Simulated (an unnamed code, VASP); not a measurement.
# TiNi: VASP beside the unnamed code, part 2 of 2

Aim: how closely do two programs agree when they are given the same cell, functional and k mesh?  The cell comes out of the VASP series on this material, whose earlier steps may have relaxed, scaled or displaced it; both programs get it as it stands.

VASP 6.6.1 and the unnamed code.

So far: The structure; the unnamed code: relaxation of cell and atoms, LDA.

## Step 3: VASP: relaxation of cell and atoms, LDA

Level of this step: LDA, spin-polarised from a ferromagnetic start; plane waves and PAW (Ni, Ti_sv) (VASP).

The same cell, functional (in two slightly different forms), mesh and smearing now go to VASP, with its own data sets and cutoff.

Lines of VASP's logs that name or quote its potential files are left out.

Input file INCAR:

```
SYSTEM = TiNi
PREC = Accurate
ENCUT = 450
EDIFF = 1E-06
NELM = 100
ISMEAR = 1
SIGMA = 0.1
LREAL = .FALSE.
ALGO = Normal
GGA = CA
NBANDS = 18
ISPIN = 2
MAGMOM = 1 1
LMAXMIX = 4
LORBIT = 11
LWAVE = .FALSE.
LCHARG = .FALSE.
KPAR = 2
IBRION = 2
NSW = 50
ISIF = 3
EDIFFG = -0.01
```

Input file POSCAR:

```
TiNi
1.0
    2.9372708168      0.0000000000      0.0000000000
    0.0000000000      2.9372708168      0.0000000000
    0.0000000000      0.0000000000      2.9372708168
Ni Ti
1 1
Direct
    0.0000000000      0.0000000000      0.0000000000
    0.5000000000      0.5000000000      0.5000000000
```

Input file KPOINTS:

```
Automatic mesh
0
Gamma
10 10 10
0 0 0
```

The projector-augmented-wave data sets are Ni and Ti_sv (LDA family, release 64).

Started as:

```
$ mpirun -np 2 vasp_std
```

Numbers of over 12 decimals in the logs are rounded to 6 here.

The log of the run:

```text
[banner, memory and clock lines left out]
running    2 mpi-ranks, on    1 nodes
 distrk:  each k-point on    1 cores,    2 groups
 distr:  one band on    1 cores,    1 groups

 POSCAR found type information on POSCAR NiTi
 POSCAR found :  2 types and       2 ions
 LDA part: xc-table for (Slater(with rela. corr.)+CA(PZ))
 , standard interpolation
 POSCAR, INCAR and KPOINTS ok, starting setup
 FFT: planning ... GRIDC
 FFT: planning ... GRID_SOFT
 FFT: planning ... GRID
 WAVECAR not read
 entering main loop
       N       E                     dE             d eps       ncg     rms          rms(c)
DAV:   1     0.160864649870E+03    0.16086E+03   -0.10134E+04  4176   0.147E+03
DAV:   2    -0.426265237168E+01   -0.16513E+03   -0.16062E+03  4076   0.341E+02
DAV:   3    -0.174412814620E+02   -0.13179E+02   -0.12950E+02  6284   0.942E+01
DAV:   4    -0.179694404830E+02   -0.52816E+00   -0.52225E+00  4810   0.153E+01
DAV:   5    -0.179856549533E+02   -0.16214E-01   -0.16206E-01  4972   0.266E+00    0.152E+01
DAV:   6    -0.165790933210E+02    0.14066E+01   -0.12860E+01  4500   0.542E+01    0.800E+00
DAV:   7    -0.171812738108E+02   -0.60218E+00   -0.11640E+01  5014   0.448E+01    0.152E+01
DAV:   8    -0.158963973570E+02    0.12849E+01   -0.79617E+00  5004   0.305E+01    0.176E+00
DAV:   9    -0.158960678769E+02    0.32948E-03   -0.19063E-01  5784   0.525E+00    0.143E+00
DAV:  10    -0.158942506895E+02    0.18172E-02   -0.21795E-02  4976   0.170E+00    0.826E-01
DAV:  11    -0.158906213026E+02    0.36294E-02   -0.72016E-03  5532   0.110E+00    0.293E-01
DAV:  12    -0.158901610275E+02    0.46028E-03   -0.15167E-03  5986   0.423E-01    0.970E-02
DAV:  13    -0.158901040332E+02    0.56994E-04   -0.24820E-04  5896   0.165E-01    0.215E-02
DAV:  14    -0.158900998578E+02    0.41754E-05   -0.13527E-05  4318   0.444E-02    0.171E-02
DAV:  15    -0.158900986681E+02    0.11897E-05   -0.40143E-07  2448   0.735E-03    0.116E-02
DAV:  16    -0.158900975858E+02    0.10823E-05   -0.17839E-06  2548   0.143E-02    0.347E-03
DAV:  17    -0.158900975544E+02    0.31378E-07   -0.28566E-07  2084   0.532E-03
   1 F= -.15890098E+02 E0= -.15890055E+02  d E =-.158901E+02  mag=    -0.0000
 curvature:   0.00 expect dE= 0.000E+00 dE for cont linesearch  0.000E+00
 trial: gam= 0.00000 g(F)=  0.000E+00 g(S)=  0.963E-04 ort = 0.000E+00 (trialstep = 0.100E+01)
 search vector abs. value=  0.963E-04
 bond charge predicted
       N       E                     dE             d eps       ncg     rms          rms(c)
DAV:   1    -0.158928569206E+02   -0.27593E-02   -0.41390E-02  4608   0.290E+00    0.495E-01
DAV:   2    -0.158968730272E+02   -0.40161E-02   -0.48999E-02  4288   0.321E+00    0.844E-01
DAV:   3    -0.158902519186E+02    0.66211E-02   -0.30346E-02  5052   0.250E+00    0.155E-01
DAV:   4    -0.158900505423E+02    0.20138E-03   -0.68608E-04  5984   0.299E-01    0.488E-02
DAV:   5    -0.158900582325E+02   -0.76901E-05   -0.88268E-05  5438   0.522E-02    0.319E-02
DAV:   6    -0.158900758905E+02   -0.17658E-04   -0.42323E-05  6336   0.428E-02    0.936E-03
DAV:   7    -0.158900772428E+02   -0.13523E-05   -0.49718E-06  4498   0.168E-02    0.184E-03
DAV:   8    -0.158900772926E+02   -0.49780E-07   -0.29771E-07  2306   0.424E-03
   2 F= -.15890077E+02 E0= -.15890043E+02  d E =0.202618E-04  mag=     0.0000
 trial-energy change:    0.000020  1 .order    0.000013   -0.000096    0.000122
 step:   0.3933(harm=  0.4402)  dis= 0.00000  next Energy=   -15.890116 (dE=-0.185E-04)
 bond charge predicted
       N       E                     dE             d eps       ncg     rms          rms(c)
DAV:   1    -0.158911342292E+02   -0.10570E-02   -0.15261E-02  4576   0.176E+00    0.299E-01
DAV:   2    -0.158925791791E+02   -0.14449E-02   -0.17960E-02  4288   0.193E+00    0.518E-01
DAV:   3    -0.158901871396E+02    0.23920E-02   -0.11473E-02  5108   0.151E+00    0.976E-02
DAV:   4    -0.158901064386E+02    0.80701E-04   -0.26054E-04  5980   0.186E-01    0.323E-02
DAV:   5    -0.158901079223E+02   -0.14838E-05   -0.34248E-05  5524   0.338E-02    0.197E-02
DAV:   6    -0.158901142818E+02   -0.63595E-05   -0.14018E-05  5972   0.230E-02    0.748E-03
DAV:   7    -0.158901147749E+02   -0.49310E-06   -0.22710E-06  3784   0.131E-02
   3 F= -.15890115E+02 E0= -.15890075E+02  d E =-.172205E-04  mag=     0.0000
 curvature:  -0.22 expect dE=-0.539E-06 dE for cont linesearch -0.539E-06
 trial: gam= 0.00000 g(F)=  0.322E-65 g(S)=  0.247E-05 ort =-0.154E-04 (trialstep = 0.879E+00)
 search vector abs. value=  0.247E-05
 reached required accuracy - stopping structural energy minimisation
```

Parts of OUTCAR (step 3):

```text
ion  position               nearest neighbor table
   1  0.000  0.000  0.000-   2 2.54   2 2.54   2 2.54   2 2.54   2 2.54   2 2.54   2 2.54   2 2.54

  LATTYP: Found a simple cubic cell.
 ALAT       =     2.9372708168

 Subroutine GETGRP returns: Found 48 space group operations
 (whereof 48 operations were pure point group operations)

The static configuration has the point symmetry O_h .

 Found     56 irreducible k-points:

   k-points           NKPTS =     56   k-points in BZ     NKDIM =     56   number of bands    NBANDS=     18

   dimension x,y,z NGX =    20 NGY =   20 NGZ =   20
   dimension x,y,z NGXF=    40 NGYF=   40 NGZF=   40

   ENCUT  =  450.0 eV  33.07 Ry    5.75 a.u.   5.08  5.08  5.08*2*pi/ulx,y,z

   NELECT =      22.0000    total number of electrons

 k-points in reciprocal lattice and weights: Automatic mesh
   0.00000000  0.00000000  0.00000000       0.001
   0.10000000  0.00000000  0.00000000       0.006
   0.20000000  0.00000000  0.00000000       0.006
   0.30000000  0.00000000  0.00000000       0.006
   0.40000000  0.00000000  0.00000000       0.006
   0.50000000  0.00000000  0.00000000       0.003
   0.10000000  0.10000000  0.00000000       0.012
   0.20000000  0.10000000  0.00000000       0.024
   0.30000000  0.10000000  0.00000000       0.024
[...]
0.50000000  0.50000000  0.40000000       0.006
   0.50000000  0.50000000  0.50000000       0.001

 average (electrostatic) potential at core
       1 -81.5314       2 -70.9340

 E-fermi :  10.0834

 spin component 1
 k-point     1 :       0.0000    0.0000    0.0000
  band No.  band energies     occupation
    ...
      6       5.8493      1.00000
      7       5.8493      1.00000
      8       7.8942      1.00000
      9       7.8942      1.00000
     10       7.8942      1.00000
     11      10.4971     -0.00000
     12      10.4971     -0.00000
     13      12.8122      0.00000
     14      12.8122      0.00000
     15      12.8122      0.00000
    ...

 k-point     2 :       0.1000    0.0000    0.0000
  band No.  band energies     occupation
    ...
      6       5.9330      1.00000
      7       5.9401      1.00000
      8       7.8804      1.00000
      9       7.8804      1.00000
     10       7.9233      1.00000
     11      10.4069     -0.00002
     12      10.5330     -0.00000
     13      12.5357      0.00000
     14      12.5357      0.00000
     15      12.7760      0.00000
    ...

 k-point     3 :       0.2000    0.0000    0.0000
  band No.  band energies     occupation
    ...
      6       6.1681      1.00000
      7       6.1719      1.00000
      8       7.8482      1.00000
      9       7.8482      1.00000
     10       8.0020      1.00000
     11      10.1497      0.05365
     12      10.5755     -0.00000
     13      11.9215     -0.00000
     14      11.9215     -0.00000
     15      12.6793      0.00000
    ...

 k-point     4 :       0.3000    0.0000    0.0000
  band No.  band energies     occupation
    ...
      7       6.5238      1.00000
      8       7.8161      1.00000
      9       7.8161      1.00000
     10       8.1041      1.00000
     11       9.7718      1.00005
     12      10.3937     -0.00005
     13      11.2930     -0.00000
     14      11.2930     -0.00000
     15      12.5547      0.00000
     16      14.9458      0.00000
    ...

 k-point     5 :       0.4000    0.0000    0.0000
  band No.  band energies     occupation
    ...
      8       7.7978      1.00000
      9       7.7978      1.00000
     10       8.1911      1.00000
     11       9.3821      1.00000
     12       9.8230      1.00072
     13      10.8472     -0.00000
     14      10.8472     -0.00000
     15      12.4495      0.00000
     16      14.2548      0.00000
     17      24.3389      0.00000
    ...

 k-point     6 :       0.5000    0.0000    0.0000
  band No.  band energies     occupation
    ...
      8       7.7929      1.00000
      9       7.7929      1.00000
     10       8.2256      1.00000
     11       9.1963      1.00000
     12       9.4472      1.00000
     13      10.6868     -0.00000
     14      10.6868     -0.00000
     15      12.4081      0.00000
     16      14.1199      0.00000
     17      24.4271      0.00000
    ...

  Total        0.0058378      0.0058378      0.0058378      0.0000000      0.0000000      0.0000000
  in kB        0.3694666      0.3694666      0.3694666      0.0000000      0.0000000      0.0000000
  external PRESSURE =       0.3694666 kB  Pullay stress =       0.0000000 kB

  energy-cutoff  :      450.00
  volume of cell :       25.32
      direct lattice vectors                 reciprocal lattice vectors
     2.936254379 -0.000000000 -0.000000000     0.340569948  0.000000000 -0.000000000
    -0.000000000  2.936254379 -0.000000000     0.000000000  0.340569948  0.000000000
     0.000000000 -0.000000000  2.936254379     0.000000000  0.000000000  0.340569948

 POSITION                                       TOTAL-FORCE (eV/Angst)
 -----------------------------------------------------------------------------------
      0.00000      0.00000      0.00000         0.000000      0.000000      0.000000
      1.46813      1.46813      1.46813        -0.000000     -0.000000      0.000000
 -----------------------------------------------------------------------------------
    total drift:                               -0.000000      0.000000      0.000000

  FREE ENERGIE OF THE ION-ELECTRON SYSTEM (eV)
  ---------------------------------------------------
  free  energy   TOTEN  =       -15.8901147749 eV

  energy  without entropy=      -15.8899966745  energy(sigma->0) =      -15.89007541

 reached required accuracy - stopping structural energy minimisation

 total charge
# of ion       s       p       d       tot
------------------------------------------
    1        0.612   0.513   8.356   9.480
    2        2.253   6.183   1.920  10.356
--------------------------------------------------
tot          2.865   6.695  10.276  19.836

 magnetization (x)
# of ion       s       p       d       tot
------------------------------------------
    1        0.000   0.000   0.000   0.000
    2        0.000   0.000   0.000   0.000
--------------------------------------------------
tot          0.000   0.000   0.000   0.000

[... 1 further part left out ...]
```

## Step 4: Differences

Known differences besides the PAW data sets themselves: the two LDA forms differ slightly; both relaxations stop at a tolerance, which leaves soft axes loose, and VASP keeps its plane-wave basis; the data sets hold 30 valence electrons in the unnamed code (default PAW (the set named soft_2) files) and 22 in VASP; the cutoff is 420 eV in the unnamed code and 450 eV in VASP; the unnamed code makes its cores anew for this functional, VASP keeps those of its LDA data sets; the unnamed code adds a Pulay correction to the stress that steers its cell, VASP none. Total energies have different zeros and are not compared.

Both answers:

```
                                         quantity  unnamed  VASP  difference
                                      volume (Å³)   25.35  25.32     +0.13 %
edge a after relaxation, in the typed setting (Å)   2.938  2.936     +0.04 %
```

The walks stopped with 0.01 GPa left in the unnamed code and 0.04 GPa in VASP; each walk ends within a tolerance, so the volume difference is uncertain by about these residues over the bulk modulus, most in soft cells.

## Step 5: unnamed code: relaxation of cell and atoms, RPBE

The relaxed volume is the usual yardstick between codes: its relative difference is about their pressure difference at one cell divided by the bulk modulus. The cell compared in this pair holds 27.94 Å³, against 25.34 Å³ for the pair before.

The cell comes out of the VASP series on this material, whose earlier steps may have relaxed, scaled or displaced it; both programs get it as it stands.

Input file input.yaml:

```yaml
crystal:
  lattice:
    - [3.0343723679, 0.0, 0.0]
    - [0.0, 3.0343723679, 0.0]
    - [0.0, 0.0, 3.0343723679]
  atoms:
    - { symbol: Ni, position: [0.0, 0.0, 0.0], spin: 1.0 }
    - { symbol: Ti, position: [0.5, 0.5, 0.5], spin: 1.0 }
hamiltonian:
  xc: rpbe
  pseudopotentials: { kind: paw }
magnetization:
  spin_polarized: true
kpoints:
  mp_grid: { grid: [10, 10, 10] }
scf:
  occupations: { method: methfessel_paxton, width: 0.1 }
relax:
  f_tol: 0.01
  max_steps: 60
  cell: { stress_tol: 0.05 }
output:
  forces: true
  stress: true
```

Started as:

```
$ dft run input.yaml --threads 4 --pin off --max-ram 9216MiB --backend cpu --events-out ev --progress --plain --runs-dir out
```

The log of the run:

```text
[...]
Crystal: 2 atoms, lattice volume = 27.939 Å³
Basis set: ecut = 420 eV, 515 PW (Γ), exchange–correlation on 48×48×48 points (8 copies of the dense FFT grid, shifted against one another)
Bands: 20, of which v1, the nominal top of the filled ones, is band 15 counted from 1 (14 counted from 0)
Symmetry: 48 space group operations
[...]
-0.000000      -0.024401      -0.000000
        0.000000      -0.000000      -0.024401
  P = ⅓ Tr σ = -0.0244 GPa (-0.244 kbar)
--- Relaxed structure (2 steps of the walk, 2 accepted, 1 SCFs on fresh bases) ---
[...]
cell:  # Å, volume = 28.0112 Å³
    - [3.036995, 0, 0]
    - [0, 3.036995, 0.0]
    - [0, 0.0, 3.036995]
  atoms:
    - { symbol: Ni, position: [0, 0, 0] }
    - { symbol: Ti, position: [0.5, 0.5, 0.5] }
[key lines of the parts left out:]
SCF converged after 6 iterations
Magnetization: -0.0000 μB (15.0000 up, 15.0000 down)
Free energy (F): -8349.482294 eV
Fermi energy:    15.717944 eV
```

It took 4.1 s on 4 threads of Arm Neoverse V2, shared host; peak memory 0.36 GiB; 14 s of CPU time.

## Step 6: VASP: relaxation of cell and atoms, RPBE

The same cell, functional, mesh and smearing now go to VASP, with its own data sets and cutoff.

Edit INCAR of step 3 so:

```diff
@@ -9,3 +9,3 @@
 ALGO = Normal
-GGA = CA
+GGA = RP
 NBANDS = 18
```

Input file POSCAR:

```
TiNi
1.0
    3.0343723679      0.0000000000      0.0000000000
    0.0000000000      3.0343723679      0.0000000000
    0.0000000000      0.0000000000      3.0343723679
Ni Ti
1 1
Direct
    0.0000000000      0.0000000000      0.0000000000
    0.5000000000      0.5000000000      0.5000000000
```

KPOINTS is that of step 3.

The projector-augmented-wave data sets are Ni and Ti_sv (PBE family, release 64).

Started as:

```
$ mpirun -np 2 vasp_std
```

The log of the run:

```text
[banner, memory and clock lines left out]
running    2 mpi-ranks, on    1 nodes
[...]
|                                                                             |
|               ----> ADVICE to this user running VASP <----                  |
|                                                                             |
|     You enforced a specific xc type in the INCAR file but a different       |
|     [... a line on the potential file left out ...]
|     I HOPE YOU KNOW WHAT YOU ARE DOING!                                     |
|                                                                             |

 LDA part: xc-table for (Slater+PW92), standard interpolation
 POSCAR, INCAR and KPOINTS ok, starting setup
[...]
entering main loop
       N       E                     dE             d eps       ncg     rms          rms(c)
DAV:   1     0.163441207729E+03    0.16344E+03   -0.10180E+04  4088   0.144E+03
DAV:   2    -0.932459305237E+00   -0.16437E+03   -0.16010E+03  4100   0.341E+02
DAV:   3    -0.145252043609E+02   -0.13593E+02   -0.13406E+02  6330   0.940E+01
DAV:   4    -0.150671543176E+02   -0.54195E+00   -0.53724E+00  4844   0.157E+01
[...]
DAV:  15    -0.130878136694E+02    0.11943E-05   -0.17727E-06  3448   0.138E-02    0.245E-02
DAV:  16    -0.130878095712E+02    0.40981E-05   -0.81405E-06  4422   0.303E-02    0.828E-03
DAV:  17    -0.130878093574E+02    0.21389E-06   -0.15767E-06  2322   0.120E-02
   1 F= -.13087809E+02 E0= -.13087757E+02  d E =-.130878E+02  mag=    -0.0004
[...]
reached required accuracy - stopping structural energy minimisation
```

Parts of OUTCAR (step 6):

```text
  Total        0.0058470      0.0058470      0.0058470      0.0000000      0.0000000     -0.0000000
  in kB        0.3353017      0.3353017      0.3353017      0.0000000      0.0000000     -0.0000000
  external PRESSURE =       0.3353017 kB  Pullay stress =       0.0000000 kB

 POSITION                                       TOTAL-FORCE (eV/Angst)
 -----------------------------------------------------------------------------------
      0.00000      0.00000      0.00000         0.000000      0.000000      0.000000
      1.51719      1.51719      1.51719         0.000000      0.000000      0.000000
 -----------------------------------------------------------------------------------
    total drift:                                0.000000      0.000000     -0.000000

  FREE ENERGIE OF THE ION-ELECTRON SYSTEM (eV)
  ---------------------------------------------------
  free  energy   TOTEN  =       -13.0878093574 eV

  energy  without entropy=      -13.0876535779  energy(sigma->0) =      -13.08775743

 magnetization (x)
# of ion       s       p       d       tot
------------------------------------------
    1        0.000  -0.000  -0.000  -0.000
    2       -0.000  -0.000  -0.000  -0.000
--------------------------------------------------
tot         -0.000  -0.000  -0.000  -0.000

[... 2 parts as in an earlier step ...]

[... 2 further parts left out ...]
[key lines of the parts left out:]
E-fermi :   9.2157
```

## Step 7: Side by side

What differs besides the data sets and the points named for the pairs above, as far as they apply: the unnamed code makes its cores anew for this functional, VASP keeps those of its PBE data sets; VASP leaves aspherical gradient terms in its spheres out (LASPH is not set), the unnamed code keeps them. Total energies have different zeros and are not compared.

Both answers:

```
                                         quantity  unnamed  VASP  difference
                                      volume (Å³)   28.01  27.94     +0.26 %
edge a after relaxation, in the typed setting (Å)   3.037  3.034     +0.09 %
```

The walks stopped with -0.02 GPa left in the unnamed code and 0.03 GPa in VASP; each walk ends within a tolerance, so the volume difference is uncertain by about these residues over the bulk modulus, most in soft cells.

## Step 8: Outcome

- difference in volume (relaxation of cell and atoms, LDA): 0.13 %
- difference in volume (relaxation of cell and atoms, RPBE): 0.26 %

What this shows: The difference in volume is 0.26 % (relaxation of cell and atoms, RPBE), within the 1.2 % picked in this series as the mark of a large difference, as far as the stopping tolerances let one tell. Differences of this kind measure data sets and numerical settings, not the functional's error against experiment.

[Lines on the potential files, build, host, timing and source positions are cut from VASP's logs without a mark.]

[Logs are printed without paths, hosts, clocks, repeated set-up lines and the standing remarks that a program may print on its own settings, such as how far it seeks lower states.]

[Hosts, paths, dates, database ids (printed as entryN), source tags and the programs' standing remarks are cut or masked in the printed files.]
